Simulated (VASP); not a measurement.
# Mg2NF (I4_1/amd) in VASP: single point with r2SCAN

Aim: the single point of Mg2NF with r2SCAN.

Everything below comes from runs of VASP 6.6.1. Logs are shortened: lines on timing, memory, paths and dates and some standing lists are left out, and cuts for length are marked.

## Step 1: The cell of the first run

The structure is tetragonal, space group I4_1/amd (No. 141). The conventional cell has a = 4.173 Å, b = 4.173 Å, c = 10.052 Å, α = 90.00°, β = 90.00°, γ = 90.00°. Within 2.9 Å of Mg (site symmetry 2mm) lie 3 N at 2.12 to 2.14 Å and 3 F at 2.12 to 2.89 Å and 2 Mg at 2.73 Å. Within 2.8 Å of N (site symmetry -4m2) lie 6 Mg at 2.12 to 2.14 Å. Within 3.0 Å of F (site symmetry -4m2) lie 6 Mg at 2.12 to 2.89 Å and 4 N at 2.95 Å.

## Step 2: Single point, r2SCAN

File POSCAR:

```
Mg2NF
1.0
   -2.0863988079      2.0863988079      5.0258046546
    2.0863988079     -2.0863988079      5.0258046546
    2.0863988079      2.0863988079     -5.0258046546
Mg N F
4 2 2
Direct
    0.2124756013      0.2124756013      0.0000000000
    0.9624756013      0.4624756013      0.5000000000
    0.5375243987      0.0375243987      0.5000000000
    0.7875243987      0.7875243987      0.0000000000
    0.0000000000      0.0000000000      0.0000000000
    0.7500000000      0.2500000000      0.5000000000
    0.5000000000      0.5000000000      0.0000000000
    0.2500000000      0.7500000000      0.5000000000
```

File INCAR.step1:

```
SYSTEM = Mg2NF
PREC     = Accurate       ! precision mode
ENCUT    = 520            ! plane-wave cutoff, eV
ISMEAR   = -1             ! smearing method
SIGMA    = 0.01           ! smearing width, eV
LREAL    = .False.        ! projectors in reciprocal space
LASPH    = .True.         ! aspherical terms in the spheres
NELM     = 60             ! most SCF steps
NBANDS   = 26             ! bands
GGA      = PE             ! functional
ALGO     = Normal         ! electronic algorithm
EDIFF    = 1E-4           ! SCF threshold, eV
LWAVE    = .True.         ! write WAVECAR
LCHARG   = .False.        ! write CHGCAR
```

File INCAR.step2:

```
SYSTEM = Mg2NF
PREC     = Accurate       ! precision mode
ENCUT    = 520            ! plane-wave cutoff, eV
EDIFF    = 1E-7           ! SCF threshold, eV
ISMEAR   = -1             ! smearing method
SIGMA    = 0.01           ! smearing width, eV
LREAL    = .False.        ! projectors in reciprocal space
LASPH    = .True.         ! aspherical terms in the spheres
NELM     = 60             ! most SCF steps
ALGO     = Normal         ! electronic algorithm
ISIF     = 2              ! what is computed and relaxed
LWAVE    = .False.        ! write WAVECAR
LCHARG   = .False.        ! write CHGCAR
METAGGA  = R2SCAN         ! meta-GGA
LMIXTAU  = .True.       
NBANDS   = 26             ! bands
ISTART   = 1
```

File KPOINTS:

```
regular mesh
0
Gamma
  9 9 9
  0 0 0
```

Potentials or basis: VASP PAW PBE potentials, release 64 (Mg, N, F).

On the command line:

```console
> cat potpaw_PBE.64/Mg/POTCAR potpaw_PBE.64/N/POTCAR potpaw_PBE.64/F/POTCAR > POTCAR
> cp INCAR.step1 INCAR
> mpirun -np 1 vasp_std > vasp.out
> cp INCAR.step2 INCAR
> mpirun -np 1 vasp_std > vasp.out
```

OUTCAR:

```text
SYSTEM = Mg2NF
   PREC = Accurate
   ENCUT = 520
   EDIFF = 1E-7
   ISMEAR = -1
   LREAL = .False.
   LASPH = .True.
   NELM = 60
   ISIF = 2
   METAGGA = R2SCAN
   ISTART = 1

 ion  position               nearest neighbor table
   1  0.212  0.212  0.000-   6 2.12   8 2.12   6 2.12   8 2.12   5 2.14   3 2.73   3 2.73   4 3.05
                             4 3.05   4 3.05   4 3.05   2 3.27   2 3.27   2 3.27   2 3.27
   2  0.962  0.462  0.500-   7 2.12   5 2.12   5 2.12   7 2.12   6 2.14   4 2.73   4 2.73   3 3.05
                             3 3.05   3 3.05   3 3.05   1 3.27   1 3.27   1 3.27   1 3.27
   3  0.538  0.038  0.500-   5 2.12   7 2.12   7 2.12   5 2.12   6 2.14   1 2.73   1 2.73   2 3.05
                             2 3.05   2 3.05   2 3.05   4 3.27   4 3.27   4 3.27   4 3.27
   4  0.788  0.788  0.000-   6 2.12   8 2.12   6 2.12   8 2.12   5 2.14   2 2.73   2 2.73   1 3.05
                             1 3.05   1 3.05   1 3.05   3 3.27   3 3.27   3 3.27   3 3.27
   5  0.000  0.000  0.000-   3 2.12   2 2.12   3 2.12   2 2.12   1 2.14   4 2.14
   6  0.750  0.250  0.500-   4 2.12   1 2.12   4 2.12   1 2.12   2 2.14   3 2.14
   7  0.500  0.500  0.000-   3 2.12   2 2.12   3 2.12   2 2.12
   8  0.250  0.750  0.500-   4 2.12   1 2.12   4 2.12   1 2.12

  LATTYP: Found a body centered tetragonal cell.
 ALAT       =     4.1727976158
 C/A-ratio  =     2.4088417974

  Lattice vectors:

 A1 = (  -2.0863988079,   2.0863988079,   5.0258046546)
 A2 = (   2.0863988079,  -2.0863988079,   5.0258046546)
 A3 = (   2.0863988079,   2.0863988079,  -5.0258046546)

Analysis of symmetry for initial positions (statically):
=====================================================================
 Subroutine PRICEL returns:
 Original cell was already a primitive cell.

 Routine SETGRP: Setting up the symmetry group for a
 body centered tetragonal supercell.

 Subroutine GETGRP returns: Found 16 space group operations
 (whereof  8 operations were pure point group operations)
 out of a pool of 16 trial point group operations.

The static configuration has the point symmetry D_2d.
 The point group associated with its full space group is D_4h.

Analysis of symmetry for dynamics (positions and initial velocities):
=====================================================================
 Subroutine PRICEL returns:
 Original cell was already a primitive cell.

 Routine SETGRP: Setting up the symmetry group for a
 body centered tetragonal supercell.

 Subroutine GETGRP returns: Found 16 space group operations
 (whereof  8 operations were pure point group operations)
 out of a pool of 16 trial point group operations.

The dynamic configuration has the point symmetry D_2d.
 The point group associated with its full space group is D_4h.
[... 120 lines left out ...]
   TEBEG  =    0.0;   TEEND  =   0.0 temperature during run
   PSTRESS=    0.0 pullay stress
   NELECT =      32.0000    total number of electrons
   NUPDOWN=      -1.0000    fix difference up-down
   EMIN   =  10.00;   EMAX   =-10.00  energy-range for DOS
   EFERMI =   0.00;   METHOD = LEGACY
   ISMEAR =    -1;   SIGMA  =   0.01  broadening in eV -4-tet -1-fermi 0-gaus
   EFERMI_NEDOS =   21; number of points for ismear=-14 and -15
   IALGO  =     38    algorithm
   IMIX   =      4    mixing-type and parameters
     AMIX     =   0.40;   BMIX     =  1.00
     AMIX_MAG =   1.60;   BMIX_MAG =  1.00
  volume/ion in A,a.u.               =      10.94        73.82
  Fermi-wavevector in a.u.,A,eV,Ry     =   1.170680  2.212264 18.646660  1.370491
  Thomas-Fermi vector in A             =   2.307135
   LORBIT       =      0    0 simple, 1 ext, 2 COOP (PROOUT), +10 PAW based schemes
   METAGGA = R2SCAN    functional components
   LHFCALC =     F    Hartree Fock is set to
   AEXX    =    0.0000 exact exchange contribution
   IVDW    =     0    specifies the selected vdW correction
   LEPSILON=     F    determine dielectric tensor
   LRPA    =     F    only Hartree local field effects (RPA)
 non-spin polarized calculation
  energy-cutoff  :      520.00
  volume of cell :       87.51
 maximum number of plane-waves:      2372
 NGX is ok and might be reduce to    48
   NGX = 21   NGY = 21   NGZ = 21

 number of electron      31.9999993 magnetization

 Free energy of the ion-electron system (eV)
  ---------------------------------------------------
  ext. energy  EPLUGINS =         0.00000000
  ---------------------------------------------------
  free energy    TOTEN  =       -57.52582179 eV

  energy without entropy =      -57.52582179  energy(sigma->0) =      -57.52582179

 E-fermi :   3.4757     XC(G=0): -10.7572

 val. band max:        3.2289153996   @ k =  -0.2222   0.2222   0.0000
 cond. band min:       6.1342742694   @ k =   0.0000   0.0000   0.0000
 fundamental gap:      2.9053588698
 Fermi energy:         3.4756689664

 k-point     1 :       0.0000    0.0000    0.0000
  band No.  band energies     occupation
      1     -22.6985      2.00000
      2     -22.5532      2.00000
      3     -10.0495      2.00000
      4      -9.0492      2.00000
      5      -3.6118      2.00000
      6      -3.4907      2.00000
[... 685 lines left out ...]
     25      14.8586      0.00000
     26      14.8679      0.00000

 [... further k-points ...]

------------------------ aborting loop because EDIFF is reached ----------------------------------------

  FORCE on cell =-STRESS in cart. coord.  units (eV):
  Direction    XX          YY          ZZ          XY          YZ          ZX
  --------------------------------------------------------------------------------------
  -------------------------------------------------------------------------------------
  Total       -0.5877856     -0.5877856     -0.3046498      0.0000000      0.0000000      0.0000000
  in kB      -10.7614122    -10.7614122     -5.5776490      0.0000000      0.0000000      0.0000000
  external PRESSURE =      -9.0334911 kB  Pullay stress =       0.0000000 kB

 VOLUME and BASIS-vectors are now :
 -----------------------------------------------------------------------------
  energy-cutoff  :      520.00
  volume of cell :       87.51
      direct lattice vectors                 reciprocal lattice vectors
    -2.086398808  2.086398808  5.025804655     0.000000000  0.239647376  0.099486557
     2.086398808 -2.086398808  5.025804655     0.239647376  0.000000000  0.099486557
     2.086398808  2.086398808 -5.025804655     0.239647376  0.239647376  0.000000000

 POSITION                                       TOTAL-FORCE (eV/Angst)
 -----------------------------------------------------------------------------------
      0.00000      0.00000      2.13572        -0.000000      0.000000     -0.005940
      0.00000      2.08640      4.64862         0.000000     -0.000000     -0.005940
      0.00000      2.08640      0.37718         0.000000     -0.000000      0.005940
      0.00000      0.00000      7.91589        -0.000000      0.000000      0.005940
      0.00000      0.00000      0.00000        -0.000000     -0.000000     -0.000000
      0.00000      2.08640      2.51290        -0.000000     -0.000000     -0.000000
      0.00000      0.00000      5.02580        -0.000000     -0.000000     -0.000000
      2.08640      0.00000      2.51290        -0.000000     -0.000000     -0.000000
 -----------------------------------------------------------------------------------
    total drift:                                0.000000     -0.000000      0.000000

  FREE ENERGIE OF THE ION-ELECTRON SYSTEM (eV)
  ---------------------------------------------------
  free  energy   TOTEN  =       -57.5258217912 eV

  energy  without entropy=      -57.5258217912  energy(sigma->0) =      -57.52582179
```

OSZICAR.step1:

```text
N       E                     dE             d eps       ncg     rms          rms(c)
DAV:   1     0.145175181288E+03    0.14518E+03   -0.15101E+04  3900   0.111E+03
DAV:   2    -0.381073538887E+02   -0.18328E+03   -0.17382E+03  5254   0.239E+02
DAV:   3    -0.484622887020E+02   -0.10355E+02   -0.10297E+02  4882   0.578E+01
DAV:   4    -0.485311252874E+02   -0.68837E-01   -0.68793E-01  4522   0.534E+00
DAV:   5    -0.485314986698E+02   -0.37338E-03   -0.37333E-03  4654   0.398E-01    0.143E+01
DAV:   6    -0.408802361918E+02    0.76513E+01   -0.21088E+01  4758   0.263E+01    0.474E+00
DAV:   7    -0.408503756965E+02    0.29860E-01   -0.11722E+00  4218   0.588E+00    0.334E+00
DAV:   8    -0.407895282169E+02    0.60847E-01   -0.45722E-01  4300   0.414E+00    0.169E+00
DAV:   9    -0.407559922966E+02    0.33536E-01   -0.98992E-02  4914   0.166E+00    0.400E-01
DAV:  10    -0.407600512033E+02   -0.40589E-02   -0.10747E-02  4566   0.626E-01    0.499E-01
DAV:  11    -0.407576769645E+02    0.23742E-02   -0.72790E-03  5044   0.421E-01    0.374E-02
DAV:  12    -0.407577280121E+02   -0.51048E-04   -0.51424E-04  4082   0.124E-01
   1 F= -.40757728E+02 E0= -.40757728E+02  d E =-.205308E-14
```

Run time: 16 min. Hardware: 1 thread of Intel Xeon Platinum 8259CL at 2.50GHz (Skylake/Cascade Lake), shared host; peak memory 0.45 GiB.

Results:

| Item | Value |
| --- | --- |
| Free energy | -57.5258 eV |
| Pressure | -0.9 GPa |
| Largest force | 0.006 eV/Å |
| Band gap on the k mesh | 2.91 eV (least direct gap 2.96 eV) |

Forces on the atoms (eV/Å):
```
Mg   0.000  0.000 -0.006
Mg   0.000  0.000 -0.006
Mg   0.000  0.000  0.006
Mg   0.000  0.000  0.006
N    0.000  0.000  0.000
N    0.000  0.000  0.000
F    0.000  0.000  0.000
F    0.000  0.000  0.000
```

Stress tensor (GPa, compression positive):
```
-1.08  0.00  0.00
 0.00 -1.08  0.00
 0.00  0.00 -0.56
```

Caveat: the PAW data sets were made with another functional, which shifts forces and pressure a little. A k mesh can miss the band edges.
